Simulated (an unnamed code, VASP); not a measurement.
# CdCl2 in two plane-wave programs

One calculation is typed for both programs; each brings its own data sets and cutoff. How far apart do they land? The cell is taken from a series of VASP runs on this material, whose earlier steps may have relaxed, scaled or displaced it; both programs get it as it stands. Other levels of theory on this material are compared in a session of their own.

Method: plane waves, with VASP 6.6.1 beside it; single point at LDA, spin-orbit coupling, in the unnamed code.

**1. The structure**

The structure is triclinic, space group P-1 (No. 2). The conventional cell has a = 3.858 Å, b = 3.858 Å, c = 6.217 Å, α = 83.27°, β = 84.05°, γ = 60.22°. Nearest to Cd lie 6 Cl at 2.62 Å. Nearest to Cl lie 3 Cd at 2.62 Å. Farther neighbours and most contacts between anions are not listed.

As a file:

```cif
data_structure
_symmetry_space_group_name_H-M 'P-1'
_symmetry_Int_Tables_number 2
_cell_length_a 3.8576
_cell_length_b 3.8579
_cell_length_c 6.2169
_cell_angle_alpha 83.265
_cell_angle_beta 84.048
_cell_angle_gamma 60.219
_cell_volume 79.64
loop_
_atom_site_label
_atom_site_type_symbol
_atom_site_symmetry_multiplicity
_atom_site_Wyckoff_symbol
_atom_site_fract_x
_atom_site_fract_y
_atom_site_fract_z
_atom_site_occupancy
Cd1 Cd 1 e 0.50000 0.50000 0.00000 1
Cl1 Cl 2 i 0.81198 0.80195 0.22412 1
```

**2. VASP: single point, LDA, spin-orbit coupling**

A single point gives forces, pressure and levels at one fixed geometry, so differences don't come from the geometry; what else differs is listed under the comparison.

Lines of VASP's logs that name or quote its potential files are left out.

File INCAR:

```
SYSTEM = CdCl2
PREC = Accurate
ENCUT = 400
EDIFF = 1E-08
NELM = 100
ISMEAR = 0
SIGMA = 0.02
LREAL = .FALSE.
ALGO = Normal
GGA = CA
LNONCOLLINEAR = .TRUE.
MAGMOM = 0 0 0 0 0 0 0 0 0
NBANDS = 38
GGA_COMPAT = .FALSE.
LASPH = .TRUE.
LSORBIT = .TRUE.
LORBIT = 11
LWAVE = .FALSE.
LCHARG = .FALSE.
KPAR = 4
```

File POSCAR:

```
CdCl2
1.0
    3.8576180000      0.0000000000      0.0000000000
    1.9161800000      3.3483750000      0.0000000000
    0.6446740000      0.4710960000      6.1654530000
Cd Cl
1 2
Direct
    0.5000000000      0.5000000000      0.0000000000
    0.8119801272      0.8019492621      0.2241240807
    0.1880198728      0.1980507379      0.7758759193
```

File KPOINTS:

```
Automatic mesh
0
Gamma
8 8 6
0 0 0
```

File KPOINTS_OPT:

```
points round the band edges
26
Reciprocal
  0.2500000000   0.5000000000   0.3333333300 1
  0.0000000000   0.0000000000   0.0000000000 1
  0.2450883282   0.4975602438   0.3325125056 1
  0.2549116718   0.5024397562   0.3341541544 1
  0.2500000000   0.4957367165   0.3327335119 1
  0.2500000000   0.5042632835   0.3339331481 1
  0.2500000000   0.5000000000   0.3254832314 1
  0.2500000000   0.5000000000   0.3411834286 1
  0.2315812308   0.4908509144   0.3302552384 1
  0.2684187692   0.5091490856   0.3364114216 1
  0.2500000000   0.4840126870   0.3310840123 1
  0.2500000000   0.5159873130   0.3355826477 1
  0.2500000000   0.5000000000   0.3038954604 1
  0.2500000000   0.5000000000   0.3627711996 1
 -0.0049116718  -0.0024397562  -0.0008208244 1
  0.0049116718   0.0024397562   0.0008208244 1
  0.0000000000  -0.0042632835  -0.0005998181 1
  0.0000000000   0.0042632835   0.0005998181 1
  0.0000000000   0.0000000000  -0.0078500986 1
  0.0000000000   0.0000000000   0.0078500986 1
 -0.0184187692  -0.0091490856  -0.0030780916 1
  0.0184187692   0.0091490856   0.0030780916 1
  0.0000000000  -0.0159873130  -0.0022493177 1
  0.0000000000   0.0159873130   0.0022493177 1
  0.0000000000   0.0000000000  -0.0294378696 1
  0.0000000000   0.0000000000   0.0294378696 1
```

The projector-augmented-wave data sets are Cd and Cl (LDA family, release 64).

On the command line:

```bash
mpirun -np 4 vasp_ncl
```

Numbers of over 12 decimals in the logs are rounded to 6 here.

Log:

```text
[banner, memory and clock lines left out]
running    4 mpi-ranks, on    1 nodes
 distrk:  each k-point on    1 cores,    4 groups
 distr:  one band on    1 cores,    1 groups

 POSCAR found type information on POSCAR CdCl
 POSCAR found :  2 types and       3 ions
 LDA part: xc-table for (Slater(with rela. corr.)+CA(PZ))
 , standard interpolation
 POSCAR, INCAR and KPOINTS ok, starting setup
 FFT: planning ... GRIDC
 FFT: planning ... GRID_SOFT
 FFT: planning ... GRID
 WAVECAR not read
 entering main loop
       N       E                     dE             d eps       ncg     rms          rms(c)
DAV:   1     0.168057899495E+03    0.16806E+03   -0.10648E+04 14904   0.100E+03
DAV:   2     0.227289834325E+01   -0.16579E+03   -0.15957E+03 17710   0.277E+02
DAV:   3    -0.967141685631E+01   -0.11944E+02   -0.11880E+02 17674   0.755E+01
DAV:   4    -0.981822056864E+01   -0.14680E+00   -0.14665E+00 18288   0.874E+00
DAV:   5    -0.982091858256E+01   -0.26980E-02   -0.26978E-02 17962   0.118E+00    0.876E+00
DAV:   6    -0.927792522169E+01    0.54299E+00   -0.70039E-01 19636   0.137E+01    0.712E+00
DAV:   7    -0.923233722341E+01    0.45588E-01   -0.33655E-01 17268   0.464E+00    0.305E+00
DAV:   8    -0.922596315380E+01    0.63741E-02   -0.85385E-02 16774   0.352E+00    0.774E-01
DAV:   9    -0.922446097352E+01    0.15022E-02   -0.35721E-03 17672   0.916E-01    0.261E-01
DAV:  10    -0.922427024876E+01    0.19072E-03   -0.23837E-03 17998   0.633E-01    0.106E-01
DAV:  11    -0.922422982122E+01    0.40428E-04   -0.46360E-04 17044   0.265E-01    0.510E-02
DAV:  12    -0.922423604389E+01   -0.62227E-05   -0.25202E-05 17576   0.408E-02    0.101E-02
DAV:  13    -0.922423701714E+01   -0.97326E-06   -0.57239E-06 17192   0.265E-02    0.342E-03
DAV:  14    -0.922423716856E+01   -0.15142E-06   -0.21295E-07 17478   0.332E-03    0.193E-03
DAV:  15    -0.922423725715E+01   -0.88588E-07   -0.10921E-07 16274   0.358E-03    0.930E-04
DAV:  16    -0.922423726473E+01   -0.75752E-08   -0.20734E-08 16872   0.991E-04
   1 F= -.92242373E+01 E0= -.92242373E+01  d E =-.295088E-32  mag=    -0.0000    -0.0000     0.0000
 Start KPOINTS_OPT (optional k-point list driver)
k-point batch [1-26\26]
       N       E                     dE             ncg
DAV:   1     0.211575470740E+04   -0.84014E+04     1984
DAV:   2    -0.218935982631E+04   -0.43051E+04     2394
DAV:   3    -0.248682812114E+04   -0.29747E+03     2332
DAV:   4    -0.249040379194E+04   -0.35757E+01     2420
DAV:   5    -0.249047196953E+04   -0.68178E-01     2402
DAV:   6    -0.249047379334E+04   -0.18238E-02     2446
DAV:   7    -0.249047384960E+04   -0.56262E-04     2434
DAV:   8    -0.249047385147E+04   -0.18666E-05     2460
DAV:   9    -0.249047385153E+04   -0.64018E-07     2362
DAV:  10    -0.249047385154E+04   -0.32624E-08     1674
```

Parts of OUTCAR (step 2):

```text
ion  position               nearest neighbor table
   1  0.500  0.500  0.000-   2 2.62   3 2.62   3 2.62   2 2.62   2 2.62   3 2.62
   2  0.812  0.802  0.224-   1 2.62   1 2.62   1 2.62
   3  0.188  0.198  0.776-   1 2.62   1 2.62   1 2.62

  LATTYP: Found a triclinic cell.
 ALAT       =     3.8578959205
 B/A-ratio  =     2.4168050956
 C/A-ratio  =     4.4220188651
 COS(alpha) =     0.0009748485
 COS(beta)  =     0.6500702046
 COS(gamma) =     0.7493429965

 Subroutine GETGRP returns: Found  2 space group operations
 (whereof  2 operations were pure point group operations)

The static configuration has the point symmetry S_2 .

 Found    196 irreducible k-points:

   k-points           NKPTS =    196   k-points in BZ     NKDIM =    196   number of bands    NBANDS=     38

   dimension x,y,z NGX =    28 NGY =   28 NGZ =   42
   dimension x,y,z NGXF=    56 NGYF=   56 NGZF=   84

   ENCUT  =  400.0 eV  29.40 Ry    5.42 a.u.   6.29  6.29 10.14*2*pi/ulx,y,z

   NELECT =      26.0000    total number of electrons

 k-points in reciprocal lattice and weights: Automatic mesh
   0.00000000  0.00000000  0.00000000       0.003
   0.12500000  0.00000000  0.00000000       0.005
   0.25000000  0.00000000  0.00000000       0.005
   0.37500000  0.00000000 -0.00000000       0.005
   0.50000000  0.00000000  0.00000000       0.003
   0.00000000  0.12500000 -0.00000000       0.005
   0.12500000  0.12500000 -0.00000000       0.005
   0.25000000  0.12500000 -0.00000000       0.005
   0.37500000  0.12500000 -0.00000000       0.005
[...]
0.37500000  0.50000000  0.50000000       0.005
   0.50000000  0.50000000  0.50000000       0.003

 average (electrostatic) potential at core
       1 -41.0172       2 -98.4869       3 -98.4869

 E-fermi :  -0.8524

 k-point     1 :       0.0000    0.0000    0.0000
  band No.  band energies     occupation
    ...
     22      -1.2615      1.00000
     23      -1.1489      1.00000
     24      -1.1489      1.00000
     25      -1.0713      1.00000
     26      -1.0713      1.00000
     27       2.3892      0.00000
     28       2.3892      0.00000
     29       4.9245      0.00000
     30       4.9245      0.00000
     31       7.7954      0.00000
    ...

 k-point     2 :       0.1250    0.0000    0.0000
  band No.  band energies     occupation
    ...
     22      -1.4638      1.00000
     23      -1.2290      1.00000
     24      -1.2290      1.00000
     25      -1.0872      1.00000
     26      -1.0872      1.00000
     27       2.9169      0.00000
     28       2.9169      0.00000
     29       5.4491      0.00000
     30       5.4491      0.00000
     31       7.0868      0.00000
    ...

 k-point     3 :       0.2500    0.0000    0.0000
  band No.  band energies     occupation
    ...
     22      -2.0861      1.00000
     23      -1.2313      1.00000
     24      -1.2313      1.00000
     25      -1.0771      1.00000
     26      -1.0771      1.00000
     27       3.7722      0.00000
     28       3.7722      0.00000
     29       5.8866      0.00000
     30       5.8866      0.00000
     31       7.0995      0.00000
    ...

  Total       -1.1088107     -1.1429185     -0.5526442      0.0257630     -0.0008492      0.0004590
  in kB      -22.3074375    -22.9936308    -11.1182865      0.5183097     -0.0170843      0.0092348
  external PRESSURE =     -18.8064516 kB  Pullay stress =       0.0000000 kB

  energy-cutoff  :      400.00
  volume of cell :       79.64
      direct lattice vectors                 reciprocal lattice vectors
     3.857618000  0.000000000  0.000000000     0.259227326 -0.148348443 -0.015770254
     1.916180000  3.348375000  0.000000000     0.000000000  0.298652331 -0.022819721
     0.644674000  0.471096000  6.165453000     0.000000000  0.000000000  0.162194084

 POSITION                                       TOTAL-FORCE (eV/Angst)
 -----------------------------------------------------------------------------------
      2.88690      1.67419      0.00000        -0.000000      0.000000      0.000000
      4.81348      2.79081      1.38183        -0.002162      0.002303     -0.004094
      1.60500      1.02866      4.78363         0.002162     -0.002303      0.004094
 -----------------------------------------------------------------------------------
    total drift:                                0.000000      0.000000     -0.000000

  FREE ENERGIE OF THE ION-ELECTRON SYSTEM (eV)
  ---------------------------------------------------
  free  energy   TOTEN  =        -9.2242372647 eV

  energy  without entropy=       -9.2242372647  energy(sigma->0) =       -9.22423726

 Spin-Orbit-Coupling matrix elements
 Ion:    1  E_soc:     -0.0538990
 Ion:    2  E_soc:     -0.0036059
 Ion:    3  E_soc:     -0.0036059

 total charge
# of ion       s       p       d       tot
------------------------------------------
    1        0.349   0.259   9.606  10.214
    2        1.599   3.477   0.000   5.077
    3        1.599   3.477   0.000   5.077
--------------------------------------------------
tot          3.548   7.213   9.606  20.367

 magnetization (x)
# of ion       s       p       d       tot
------------------------------------------
    1       -0.000  -0.000   0.000  -0.000
    2       -0.000   0.000   0.000   0.000
    3       -0.000   0.000   0.000   0.000
--------------------------------------------------
tot         -0.000   0.000   0.000   0.000

 magnetization (y)
# of ion       s       p       d       tot
------------------------------------------
    1       -0.000  -0.000  -0.000  -0.000
    2        0.000  -0.000   0.000  -0.000
    3        0.000  -0.000   0.000  -0.000
--------------------------------------------------
tot         -0.000  -0.000  -0.000  -0.000

 magnetization (z)
# of ion       s       p       d       tot
------------------------------------------
    1        0.000   0.000   0.000   0.000
    2        0.000  -0.000   0.000  -0.000
    3        0.000  -0.000   0.000  -0.000
--------------------------------------------------
tot          0.000  -0.000   0.000  -0.000

[... 3 further parts left out ...]
```

The run ends at a pressure of -1.88 GPa, with forces up to 0.0052 eV/Å.

(Continued in part 2 of 2.)

[Lines on the potential files, build, host, timing and source positions are cut from VASP's logs without a mark.]

[Logs are printed without paths, hosts, clocks, repeated set-up lines and the standing remarks that a program may print on its own settings, such as how far it seeks lower states.]

[Hosts, paths, dates, database ids (printed as entryN), source tags and the programs' standing remarks are cut or masked in the printed files.]
